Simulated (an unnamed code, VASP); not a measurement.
# Ga2O3: VASP beside the unnamed code

One calculation is typed for both programs; each brings its own data sets. How far apart do they land? The cell is taken from a series of runs on this material, whose earlier steps may have relaxed, scaled, displaced or heated it; both programs get it as it stands.

Main program and level: unnamed code; plane waves, with VASP 6.6.1 beside it; r2SCAN with D4.

**1. Starting point**

Symmetry: C2/m, No. 12, monoclinic system. The conventional cell has a = 12.049 Å, b = 2.996 Å, c = 5.720 Å, α = 90.00°, β = 103.83°, γ = 90.00°. Nearest to Ga lie 4 O at 1.81 to 1.84 Å. Nearest to Ga lie 6 O at 1.91 to 2.04 Å. Nearest to O lie 3 Ga at 1.81 to 1.92 Å. O has 4 Ga at 1.84 to 2.04 Å nearest. O has 3 Ga at 1.82 to 1.91 Å nearest. Farther neighbours and most contacts between anions are not listed.

As a file:

```cif
data_structure
_symmetry_space_group_name_H-M 'C2/m'
_symmetry_Int_Tables_number 12
_cell_length_a 12.0489
_cell_length_b 2.9961
_cell_length_c 5.7197
_cell_angle_alpha 90.000
_cell_angle_beta 103.830
_cell_angle_gamma 90.000
_cell_volume 200.49
loop_
_atom_site_label
_atom_site_type_symbol
_atom_site_symmetry_multiplicity
_atom_site_Wyckoff_symbol
_atom_site_fract_x
_atom_site_fract_y
_atom_site_fract_z
_atom_site_occupancy
Ga1 Ga 4 i 0.09161 0.00000 0.79555 1
Ga2 Ga 4 i 0.15955 0.50000 0.31351 1
O1 O 4 i 0.16949 0.00000 0.10872 1
O2 O 4 i 0.17191 0.00000 0.55962 1
O3 O 4 i 0.49684 0.00000 0.25314 1
```

**2. VASP: single point, r2SCAN with D4**

A single point takes one fixed geometry, so differences don't come from the geometry; what else differs is listed under the comparison.

Lines of VASP's logs that name or quote its potential files are left out.

Contents of INCAR:

```
SYSTEM = Ga2O3
PREC = Accurate
ENCUT = 580
EDIFF = 1E-06
NELM = 120
ISMEAR = 0
SIGMA = 0.01
LREAL = .FALSE.
ALGO = Normal
METAGGA = R2SCAN
IVDW = 13
VDW_S6 = 1
VDW_S8 = 0.6018749
VDW_A1 = 0.51559235
VDW_A2 = 5.77342911
LASPH = .TRUE.
NBANDS = 54
LORBIT = 11
LWAVE = .FALSE.
LCHARG = .FALSE.
ISIF = 2
GGA_COMPAT = .FALSE.
EFERMI = MIDGAP
LMIXTAU = .TRUE.
KPAR = 2
```

Contents of POSCAR:

```
Ga2O3
1.0
    6.0244628552     -1.4980265382      0.0000000000
    6.0244628552      1.4980265382      0.0000000000
   -1.3672570240      0.0000000000      5.5539182133
Ga O
4 6
Direct
    0.0916087805      0.0916087805      0.7955535799
    0.9083912195      0.9083912195      0.2044464201
    0.6595452220      0.6595452220      0.3135062273
    0.3404547780      0.3404547780      0.6864937727
    0.1694932670      0.1694932670      0.1087181519
    0.8305067330      0.8305067330      0.8912818481
    0.1719148204      0.1719148204      0.5596242264
    0.8280851796      0.8280851796      0.4403757736
    0.4968377683      0.4968377683      0.2531360266
    0.5031622317      0.5031622317      0.7468639734
```

Contents of KPOINTS:

```
Automatic mesh
0
Gamma
8 8 4
0 0 0
```

Potentials, in the order of the species: Ga_d and O (PBE family, release 64).

Command:

```console
$ mpirun -np 2 vasp_std
```

Numbers of over 12 decimals in the logs are rounded to 6 here.

Output:

```text
[banner, memory and clock lines left out]
running    2 mpi-ranks, on    1 nodes
 distrk:  each k-point on    1 cores,    2 groups
 distr:  one band on    1 cores,    1 groups

 POSCAR found type information on POSCAR GaO
 POSCAR found :  2 types and      10 ions
|                                                                             |
|               ----> ADVICE to this user running VASP <----                  |
|                                                                             |
|     You enforced a specific xc type in the INCAR file but a different       |
|     [... a line on the potential file left out ...]
|     I HOPE YOU KNOW WHAT YOU ARE DOING!                                     |
|                                                                             |

 LDA part: xc-table for (None), standard interpolation
 POSCAR, INCAR and KPOINTS ok, starting setup
 FFT: planning ... GRIDC
 FFT: planning ... GRID_SOFT
 FFT: planning ... GRID
 WAVECAR not read
 entering main loop
       N       E                     dE             d eps       ncg     rms          rms(c)
DAV:   1     0.123631601767E+04    0.12363E+04   -0.44002E+04  9964   0.332E+03
DAV:   2     0.162195762042E+03   -0.10741E+04   -0.10146E+04  8544   0.876E+02
DAV:   3    -0.106616252747E+03   -0.26881E+03   -0.26091E+03  9764   0.282E+02
DAV:   4    -0.128231877306E+03   -0.21616E+02   -0.21390E+02 10228   0.859E+01
DAV:   5    -0.129053341436E+03   -0.82146E+00   -0.81958E+00 11174   0.171E+01    0.163E+01
DAV:   6    -0.108777984824E+03    0.20275E+02   -0.19881E+01 14386   0.617E+01    0.463E+00
DAV:   7    -0.100730823954E+03    0.80472E+01   -0.38239E+00 11008   0.136E+01    0.321E+00
DAV:   8    -0.112225552999E+03   -0.11495E+02   -0.48275E+00 13036   0.265E+01    0.226E+00
DAV:   9    -0.105634250247E+03    0.65913E+01   -0.11749E+00  9966   0.127E+01    0.122E+00
DAV:  10    -0.102603924245E+03    0.30303E+01   -0.84027E-01  8630   0.600E+00    0.512E-01
DAV:  11    -0.102182457222E+03    0.42147E+00   -0.90874E-01  8532   0.676E+00    0.224E-01
DAV:  12    -0.102254195462E+03   -0.71738E-01   -0.63362E-02 11598   0.184E+00    0.244E-01
DAV:  13    -0.102226896265E+03    0.27299E-01   -0.71159E-03 10590   0.152E+00    0.195E-01
DAV:  14    -0.102266068269E+03   -0.39172E-01   -0.27120E-02 12440   0.223E+00    0.873E-02
DAV:  15    -0.102268118479E+03   -0.20502E-02   -0.52521E-03 11176   0.857E-01    0.472E-02
DAV:  16    -0.102268798142E+03   -0.67966E-03   -0.11934E-03 11074   0.367E-01    0.236E-02
DAV:  17    -0.102268765344E+03    0.32798E-04   -0.81185E-04 10388   0.254E-01    0.130E-02
DAV:  18    -0.102269285399E+03   -0.52006E-03   -0.23171E-04 12054   0.207E-01    0.927E-03
DAV:  19    -0.102269288260E+03   -0.28609E-05   -0.82643E-05  9948   0.851E-02    0.435E-03
DAV:  20    -0.102269359496E+03   -0.71236E-04   -0.36958E-05  9150   0.550E-02    0.378E-03
DAV:  21    -0.102269362596E+03   -0.31005E-05   -0.19934E-06  7730   0.447E-02    0.214E-03
DAV:  22    -0.102269364946E+03   -0.23501E-05   -0.36749E-06  7918   0.211E-02    0.225E-03
DAV:  23    -0.102269365551E+03   -0.60512E-06   -0.87332E-07  5382   0.898E-03
   1 F= -.10348045E+03 E0= -.10348045E+03  d E =0.000000E+00
```

OUTCAR, selected parts (step 2):

```text
ion  position               nearest neighbor table
   1  0.092  0.092  0.796-   5 1.81  10 1.82  10 1.82   7 1.84
   2  0.908  0.908  0.204-   6 1.81   9 1.82   9 1.82   8 1.84
   3  0.660  0.660  0.314-   9 1.91   5 1.92   5 1.92   8 1.99   7 2.04   7 2.04
   4  0.340  0.340  0.686-  10 1.91   6 1.92   6 1.92   7 1.99   8 2.04   8 2.04
   5  0.169  0.169  0.109-   1 1.81   3 1.92   3 1.92
   6  0.831  0.831  0.891-   2 1.81   4 1.92   4 1.92
   7  0.172  0.172  0.560-   1 1.84   4 1.99   3 2.04   3 2.04
   8  0.828  0.828  0.440-   2 1.84   3 1.99   4 2.04   4 2.04
   9  0.497  0.497  0.253-   2 1.82   2 1.82   3 1.91
  10  0.503  0.503  0.747-   1 1.82   1 1.82   4 1.91

  LATTYP: Found a base centered monoclinic cell.
 ALAT       =    12.0489257104
 B/A-ratio  =     0.2486572785
 C/A-ratio  =     0.4747093502
 COS(beta)  =    -0.2390419102

 Subroutine GETGRP returns: Found  4 space group operations
 (whereof  4 operations were pure point group operations)

The static configuration has the point symmetry C_2h.

 Found     78 irreducible k-points:

   k-points           NKPTS =     78   k-points in BZ     NKDIM =     78   number of bands    NBANDS=     54

   dimension x,y,z NGX =    50 NGY =   50 NGZ =   48
   dimension x,y,z NGXF=   100 NGYF=  100 NGZF=   96

   ENCUT  =  580.0 eV  42.63 Ry    6.53 a.u.  12.19 12.19 11.23*2*pi/ulx,y,z

   NELECT =      88.0000    total number of electrons

 k-points in reciprocal lattice and weights: Automatic mesh
   0.00000000  0.00000000  0.00000000       0.004
   0.12500000  0.00000000  0.00000000       0.016
   0.25000000  0.00000000  0.00000000       0.016
   0.37500000  0.00000000  0.00000000       0.016
   0.50000000  0.00000000  0.00000000       0.008
   0.12500000  0.12500000  0.00000000       0.008
   0.25000000  0.12500000  0.00000000       0.016
   0.37500000  0.12500000  0.00000000       0.016
   0.50000000  0.12500000  0.00000000       0.016
[...]
-0.37500000  0.37500000  0.50000000       0.008
   0.50000000  0.50000000  0.50000000       0.004

 average (electrostatic) potential at core
       1 -68.6944       2 -68.6944       3 -68.5369       4 -68.5369       5 -73.0017
       6 -73.0017       7 -73.4865       8 -73.4865       9 -73.3477      10 -73.3477

 E-fermi :   5.5721

 k-point     1 :       0.0000    0.0000    0.0000
  band No.  band energies     occupation
    ...
     40       3.1859      2.00000
     41       3.2209      2.00000
     42       3.3562      2.00000
     43       3.5982      2.00000
     44       3.8546      2.00000
     45       7.2672      0.00000
     46      10.5516      0.00000
     47      11.5424      0.00000
     48      11.8451      0.00000
     49      12.6939      0.00000
    ...

 k-point     2 :       0.1250    0.0000    0.0000
  band No.  band energies     occupation
    ...
     40       2.8628      2.00000
     41       2.9744      2.00000
     42       3.2564      2.00000
     43       3.5031      2.00000
     44       3.8515      2.00000
     45       8.0900      0.00000
     46      10.8277      0.00000
     47      12.0367      0.00000
     48      12.1863      0.00000
     49      13.1947      0.00000
    ...

 k-point     3 :       0.2500    0.0000    0.0000
  band No.  band energies     occupation
    ...
     40       2.7065      2.00000
     41       2.8022      2.00000
     42       3.0427      2.00000
     43       3.3264      2.00000
     44       3.8188      2.00000
     45       9.6327      0.00000
     46      11.1634      0.00000
     47      12.0900      0.00000
     48      13.0688      0.00000
     49      13.3675      0.00000
    ...

  DFT-D4 for vdW energy calculation

  Edisp (eV):   -1.21108

  Total       5.44370     6.00225     6.23198     0.00000     0.00000     0.02916
  in kB      87.00357    95.93067    99.60225     0.00000     0.00000     0.46602
  external pressure =       94.18 kB  Pullay stress =        0.00 kB

  energy-cutoff  :      580.00
  volume of cell :      100.25
      direct lattice vectors                 reciprocal lattice vectors
     6.024462855 -1.498026538  0.000000000     0.082994951 -0.333772458  0.020431599
     6.024462855  1.498026538  0.000000000     0.082994951  0.333772458  0.020431599
    -1.367257024  0.000000000  5.553918213     0.000000000  0.000000000  0.180053066

 POSITION                                       TOTAL-FORCE (eV/Angst)
 -----------------------------------------------------------------------------------
      0.01606      0.00000      4.41844         0.018444      0.000000     -0.012692
     10.66561      0.00000      1.13548        -0.018444      0.000000      0.012692
      7.51817      0.00000      1.74119         0.016436      0.000000      0.037123
      3.16350      0.00000      3.81273        -0.016436      0.000000     -0.037123
      1.89357      0.00000      0.60381         0.061746      0.000000      0.031627
      8.78810      0.00000      4.95011        -0.061746      0.000000     -0.031627
      1.30624      0.00000      3.10811         0.027142      0.000000     -0.061429
      9.37543      0.00000      2.44581        -0.027142      0.000000      0.061429
      5.64026      0.00000      1.40590         0.071842      0.000000      0.025038
      5.04141      0.00000      4.14802        -0.071842      0.000000     -0.025038
 -----------------------------------------------------------------------------------
    total drift:                               -0.000000      0.000000      0.000000

  FREE ENERGIE OF THE ION-ELECTRON SYSTEM (eV)
  ---------------------------------------------------
  free  energy   TOTEN  =      -103.4804470824 eV

  energy  without entropy=     -103.4804470824  energy(sigma->0) =     -103.48044708

 total charge
# of ion       s       p       d       tot
------------------------------------------
    1        0.705   0.890  10.320  11.915
    2        0.705   0.890  10.320  11.915
    3        0.623   0.737  10.301  11.661
    4        0.623   0.737  10.301  11.661
    5        1.556   3.569   0.000   5.125
    6        1.556   3.569   0.000   5.125
    7        1.559   3.574   0.000   5.133
    8        1.559   3.574   0.000   5.133
    9        1.552   3.601   0.000   5.153
   10        1.552   3.601   0.000   5.153
--------------------------------------------------
tot         11.990  24.741  41.241  77.972

[... 3 further parts left out ...]
```

The run ends at a pressure of 9.42 GPa, with forces up to 0.076 eV/Å.

**3. The unnamed code: single point, r2SCAN with D4**

Unnamed-code runs on PAW files that the input asks for by source.

The same cell, functional and mesh now go to the unnamed code, which takes its cutoff from its data sets.

Contents of input.yaml:

```yaml
crystal:
  lattice:
    - [6.0244628552, -1.4980265382, 0.0]
    - [6.0244628552, 1.4980265382, 0.0]
    - [-1.367257024, 0.0, 5.5539182133]
  atoms:
    - { symbol: Ga, position: [0.0916087805, 0.0916087805, 0.7955535799] }
    - { symbol: Ga, position: [0.9083912195, 0.9083912195, 0.2044464201] }
    - { symbol: Ga, position: [0.659545222, 0.659545222, 0.3135062273] }
    - { symbol: Ga, position: [0.340454778, 0.340454778, 0.6864937727] }
    - { symbol: O, position: [0.169493267, 0.169493267, 0.1087181519] }
    - { symbol: O, position: [0.830506733, 0.830506733, 0.8912818481] }
    - { symbol: O, position: [0.1719148204, 0.1719148204, 0.5596242264] }
    - { symbol: O, position: [0.8280851796, 0.8280851796, 0.4403757736] }
    - { symbol: O, position: [0.4968377683, 0.4968377683, 0.2531360266] }
    - { symbol: O, position: [0.5031622317, 0.5031622317, 0.7468639734] }
kpoints:
  mp_grid: { grid: [8, 8, 4] }
hamiltonian:
  xc: r2scan
  pseudopotentials: { kind: paw, source: dft }
  dispersion: d4
scf:
  occupations: { method: fixed }
  n_extra_bands: 7
  lower_state_search: "off"
  convergence: { dr2_threshold: 1.0e-09 }
output:
  eigenvalues: true
```

Command:

```console
$ dft run input.yaml --threads 16 --pin off --max-ram 73728MiB --backend cpu --events-out ev --progress --plain --runs-dir out
```

Output:

```text
basis.fft_grid_basis auto: the FFT boxes are laid along the combinations [[1, -1, 0], [0, 1, 0], [0, 0, 1]] of the cell's own vectors, 2.996, 6.208 and 5.720 Å long. The dense box has 50×108×96 points. Along the cell's own vectors, as sized, it would have 108×108×96, 2.16 times as many. Of the 4 symmetry operations that the crystal satisfies within crystal.symmetry.tolerance (time reversal apart; of a slab, those tha [...]
scf.n_extra_bands = 7 over 60 filled bands (N_el = 120.0): the run solves 67 bands
Engine: dft, aarch64-unknown-linux-gnu
Pseudopotentials: kind: paw
Pseudopotential: Ga, paw, valence charge 21, recommended cutoff 1300 eV (meta_gga), Ga.paw
Pseudopotential: O, paw, valence charge 6, recommended cutoff 1050 eV (meta_gga), O.paw
Functional definition: r2SCAN
  parameter k0 = 0.174
  parameter k1 = 0.065
  parameter a1 = 4.9479
  exchange = r2scan_x(k0 = k0, k1 = k1, a1 = a1)
  correlation = r2scan_c
Crystal: 10 atoms, lattice volume = 100.246 Å³
Basis set: ecut = 1300 eV, 10643 PW (Γ), FFT grids on a1−a2, a2, a3, exchange–correlation on 200×432×384 points (64 copies of the dense FFT grid, shifted against one another)
Bands: 67, of which v1, the nominal top of the filled ones, is band 60 counted from 1 (59 counted from 0)
Symmetry: 4 space group operations
Space group: C2/m (ITA 12), of the structure as read, at distance tolerance 4.6e-5 Å
k-points: 78 of 256
Non-local potential: Ga, projectors of the file, l = 0: 3, l = 1: 3, l = 2: 3, l = 3: 2
Non-local potential: O, projectors of the file, l = 0: 2, l = 1: 2, l = 2: 1
PAW form: soft (Blöchl's): semilocal exchange-correlation on the pseudo side does not see the compensation charge
PAW frozen core: Ga, regenerated for the run's functional (the file was generated under x = pbe(κ = 0.804, μ = 0.219515), c = pbe(β = 0.066725))
PAW frozen core: O, regenerated for the run's functional (the file was generated under x = pbe(κ = 0.804, μ = 0.219515), c = pbe(β = 0.066725))
PAW one-centre angular grid: Ga, 590 points (default); XC on 160 Gauss nodes
PAW one-centre angular grid: O, 302 points (default); XC on 160 Gauss nodes
Initial density: superposition of atomic densities (chi_scale 0.1, normalization cell, long waves kept (reshape's long-wave potential 0.04 eV rms))
Initial wavefunctions: pseudopotential atomic-orbital guess
Functional: x = r2scan, c = r2scan; τ floored in thin density (d = 2e-4 eV/Å³)
SCF iter   1: F=-37097.412983 eV  HF=-37105.215763 eV  |F-HF|=7.80e0  |Δ(HF+E_count)|=         —  Δρ=1.64e-1  dr2=1.18e1  dr2_τ=1.84e0  ethr=3.10e-3  ⟨swp⟩=5.0  Hψ=17239  notcnv=0  defer=297
preconditioner: auto → Resta (q_TF=auto, 2.811 Å⁻¹)  ε∞=4.2  [insulator: Δε(μ)=3.181 eV  Ē_g=19.518 eV  n_scr=42 (ndim 8)  ℏωp=34.8 eV  f_vac=0.000  ε∞_Penn≈4.2]
SCF iter   2: F=-37102.609629 eV  HF=-37102.443650 eV  |F-HF|=1.66e-1  |Δ(HF+E_count)|=    2.77e0  Δρ=5.11e-2  dr2=1.17e0  dr2_τ=1.26e0  ethr=3.10e-3  ⟨swp⟩=3.0  Hψ=11875  notcnv=0  defer=300
SCF iter   3: F=-37102.699351 eV  HF=-37102.685379 eV  |F-HF|=1.40e-2  |Δ(HF+E_count)|=   2.42e-1  Δρ=2.67e-2  dr2=3.96e-1  dr2_τ=6.21e-2  ethr=9.72e-4  ⟨swp⟩=2.2  Hψ=5560  notcnv=0  defer=388
SCF iter   4: F=-37102.738366 eV  HF=-37102.740118 eV  |F-HF|=1.75e-3  |Δ(HF+E_count)|=   5.47e-2  Δρ=4.50e-3  dr2=1.27e-2  dr2_τ=6.64e-3  ethr=3.30e-4  ⟨swp⟩=3.7  Hψ=8961  notcnv=0  defer=389
SCF iter   5: F=-37102.740983 eV  HF=-37102.740931 eV  |F-HF|=5.24e-5  |Δ(HF+E_count)|=   8.13e-4  Δρ=1.70e-3  dr2=1.52e-3  dr2_τ=1.06e-3  ethr=1.06e-5  ⟨swp⟩=3.0  Hψ=9012  notcnv=0  defer=390
SCF iter   6: F=-37102.741257 eV  HF=-37102.741349 eV  |F-HF|=9.13e-5  |Δ(HF+E_count)|=   4.18e-4  Δρ=6.03e-4  dr2=1.55e-4  dr2_τ=8.72e-5  ethr=1.27e-6  ⟨swp⟩=2.0  Hψ=8907  notcnv=0  defer=390
SCF iter   7: F=-37102.741329 eV  HF=-37102.741337 eV  |F-HF|=8.11e-6  |Δ(HF+E_count)|=   1.19e-5  Δρ=2.05e-4  dr2=1.83e-5  dr2_τ=9.78e-6  ethr=1.29e-7  ⟨swp⟩=2.0  Hψ=9016  notcnv=0  defer=390
SCF iter   8: F=-37102.741330 eV  HF=-37102.741330 eV  |F-HF|=4.13e-7  |Δ(HF+E_count)|=   6.71e-6  Δρ=5.70e-5  dr2=1.69e-6  dr2_τ=6.67e-7  ethr=1.52e-8  ⟨swp⟩=2.0  Hψ=9740  notcnv=0  defer=381
SCF iter   9: F=-37102.741654 eV  HF=-37102.741654 eV  |F-HF|=4.97e-8  |Δ(HF+E_count)|=   3.24e-4  Δρ=2.11e-5  dr2=1.58e-7  dr2_τ=3.36e-8  ethr=1.41e-9  ⟨swp⟩=2.0  Hψ=8475  notcnv=0  defer=259
SCF iter  10: F=-37102.741654 eV  HF=-37102.741654 eV  |F-HF|=1.86e-8  |Δ(HF+E_count)|=   1.26e-8  Δρ=8.97e-6  dr2=3.41e-8  dr2_τ=1.86e-8  ethr=1.32e-10  ⟨swp⟩=2.0  Hψ=8974  notcnv=0  defer=258
SCF iter  11: F=-37102.741654 eV  HF=-37102.741654 eV  |F-HF|=9.09e-10  |Δ(HF+E_count)|=   2.16e-9  Δρ=1.19e-6  dr2=8.56e-10  dr2_τ=1.89e-10  ethr=1.00e-12  ⟨swp⟩=11.1  Hψ=27154  notcnv=0
SCF 1 converged in 11 iterations: F = -37102.741654 eV  dr2 = 8.56e-10
  greatest PAW one-centre occupation: 0.995 electrons in one spin orbital (limit 2), on the Ga atom at site 1 (counted from 0), in its partial waves of l = 0
SCF converged after 11 iterations
Free energy (F): -37102.741654 eV
Harris-Foulkes:  -37102.741654 eV  (|F-HF|=9.09e-10)
Internal energy: -37102.741654 eV  (E = F + TS)
E sigma→0 (E₀):  -37102.741654 eV
Fermi energy:    9.641275 eV
--- Per-component energies (eV) ---
  E_band       = -3121.838239
  E_kinetic    = 4637.239890
  E_local      = -36921.648008  (includes V_loc(G=0)·N_el)
  E_nonlocal   = 7691.086415
  E_hartree    = 13731.077907
  E_xc         = -1147.007306
  E_vxc        = -1696.241338  (∫ρ·V_xc dr)
  E_paw        = -9240.861823  (= ΣΔE_a)
  E_vpaw       = -4424.205549  (= ΣTr[D̂ρ^β])
  E_aug_tail   = 0.000182  (compensation charges beyond the density's cutoff)
  E_vtau       = 129.774095  (kinetic-family band-sum trace: ∫τ·v_τ [+ j·A + Jᵃ·Aᵃ] dr)
  E_ewald      = -15849.988898
  E_disp       = -1.212016  (pairwise vdW)
  E_core_change = -1.427997  (= ΣΔE_core)
  E_smearing   = -0.000000  (= −TS)
  E_closure    = 0.000000  (closes the sum)
  Σ components = -37102.741654   (vs F -37102.741654, Δ=0.00e0)
--- Band table (eV; the first three rows and the last of 78) ---
  k-point 0: bands = [... 56 lower, 8.9796, 9.1224, 9.3618, 9.6222, 13.0572, 16.3566, 17.3293, 17.6356, ... 3 higher]
  k-point 1: bands = [... 56 lower, 8.9663, 9.0912, 9.1378, 9.3787, 13.9504, 16.5319, 17.3729, 17.6054, ... 3 higher]
  k-point 2: bands = [... 56 lower, 8.8441, 8.9842, 9.2155, 9.3287, 15.4755, 15.5111, 17.6028, 17.9746, ... 3 higher]
  k-point 77: bands = [... 56 lower, 8.9727, 9.0664, 9.1043, 9.6186, 15.9192, 15.9412, 17.0552, 17.3475, ... 3 higher]
```

It took 26 s on 16 threads of Arm Neoverse V2, shared host; peak memory 6.4 GiB.

Reading the cycles: dr2 is the Hartree energy of the density residual (eV), the measure of convergence; HF is the Harris–Foulkes estimate of the energy, which meets the free energy F at convergence.

**4. Comparison**

Known differences besides the potentials themselves: VASP keeps PBE cores, the unnamed code makes them for the functional; fixed occupations in the unnamed code, narrow Gaussian smearing in VASP; the data sets hold 120 valence electrons in the unnamed code (on PAW files that the input asks for by source) and 88 in VASP; the cutoff is 1300 eV in the unnamed code and 580 eV in VASP. Total energies have different zeros and are not compared.

Both answers:

| quantity | unnamed code | VASP | difference |
| --- | --- | --- | --- |
| gap on the k mesh (eV) | 3.416 | 3.390 | +0.026 |

A gap on the mesh is an upper bound, since the band edges may lie between its points.

**5. What came out**

```
difference in gap on the k mesh (single point, r2SCAN with D4) : 0.026 eV
```

What this shows: The difference in gap on the k mesh is 0.026 eV (single point, r2SCAN with D4), within the 0.08 eV picked in this series as the mark of a large difference. The data sets hold unlike numbers of valence electrons (120 in the unnamed code and 88 in VASP), so part of the differences may come from the potentials. Such differences can come from data sets, numerical settings and the points named under the comparisons, not from the functional's error against experiment.

[Lines on the potential files, build, host, timing and source positions are cut from VASP's logs without a mark.]

[Logs are printed without paths, hosts, clocks, repeated set-up lines and the standing remarks that a program may print on its own settings, such as how far it seeks lower states.]

[Hosts, paths, dates, database ids (printed as entryN), source tags and the programs' standing remarks are cut or masked in the printed files.]

[VASP runs that did not converge can be left out without a line of their own.]
